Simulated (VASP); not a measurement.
Input of a VASP 6.6.1 run:

File INCAR:

```
PREC     = Accurate       # precision mode
ENCUT    = 520            # plane-wave cutoff, eV
EDIFF    = 1E-6           # SCF threshold, eV
ISMEAR   = -1             # smearing method
SIGMA    = 0.05           # smearing width, eV
LREAL    = F              # projectors in reciprocal space
LASPH    = T              # aspherical terms in the spheres
NELM     = 100            # most SCF steps
ALGO     = Normal         # electronic algorithm
ISIF     = 2              # what is computed and relaxed
LWAVE    = F              # write WAVECAR
LCHARG   = F              # write CHGCAR
GGA      = PS             # functional
NBANDS   = 26             # bands
```

Contents of KPOINTS:

```
Automatic mesh
0
Gamma
  11 11 8
```

The input POSCAR:

```
BRh
1.0
    3.3552416657      0.0000000000      0.0000000000
   -1.6776208329      2.9057245184      0.0000000000
    0.0000000000      0.0000000000      4.0876222399
B Rh
2 2
Direct
    0.0000000000      0.0000000000      0.0000000000
    0.0000000000      0.0000000000      0.5000000000
    0.6666666667      0.3333333333      0.7500000000
    0.3333333333      0.6666666667      0.2500000000
```

Potentials or basis: VASP PAW PBE potentials, release 64 (B, Rh_pv).

Launch:

```console
$ cat potpaw_PBE.64/B/POTCAR potpaw_PBE.64/Rh_pv/POTCAR > POTCAR
$ mpirun -np 1 vasp_std > vasp.out
```

Task: Predict the band gap on the k mesh.

Result: None (metal or under the smearing width).

Task: Estimate the pressure.

Result: 0.2 GPa.

Stress tensor (GPa, compression positive):
```
0.21 0.00 0.00
0.00 0.21 0.00
0.00 0.00 0.10
```

Caveat: the PAW data sets were made with another functional, which shifts forces and pressure a little.

Timing: the PBEsol single point behind this (4 atoms in its input) took 36 s of wall time on one MPI rank of Intel Xeon 6975P-C (Granite Rapids). The host was shared with other jobs, which can slow a run.
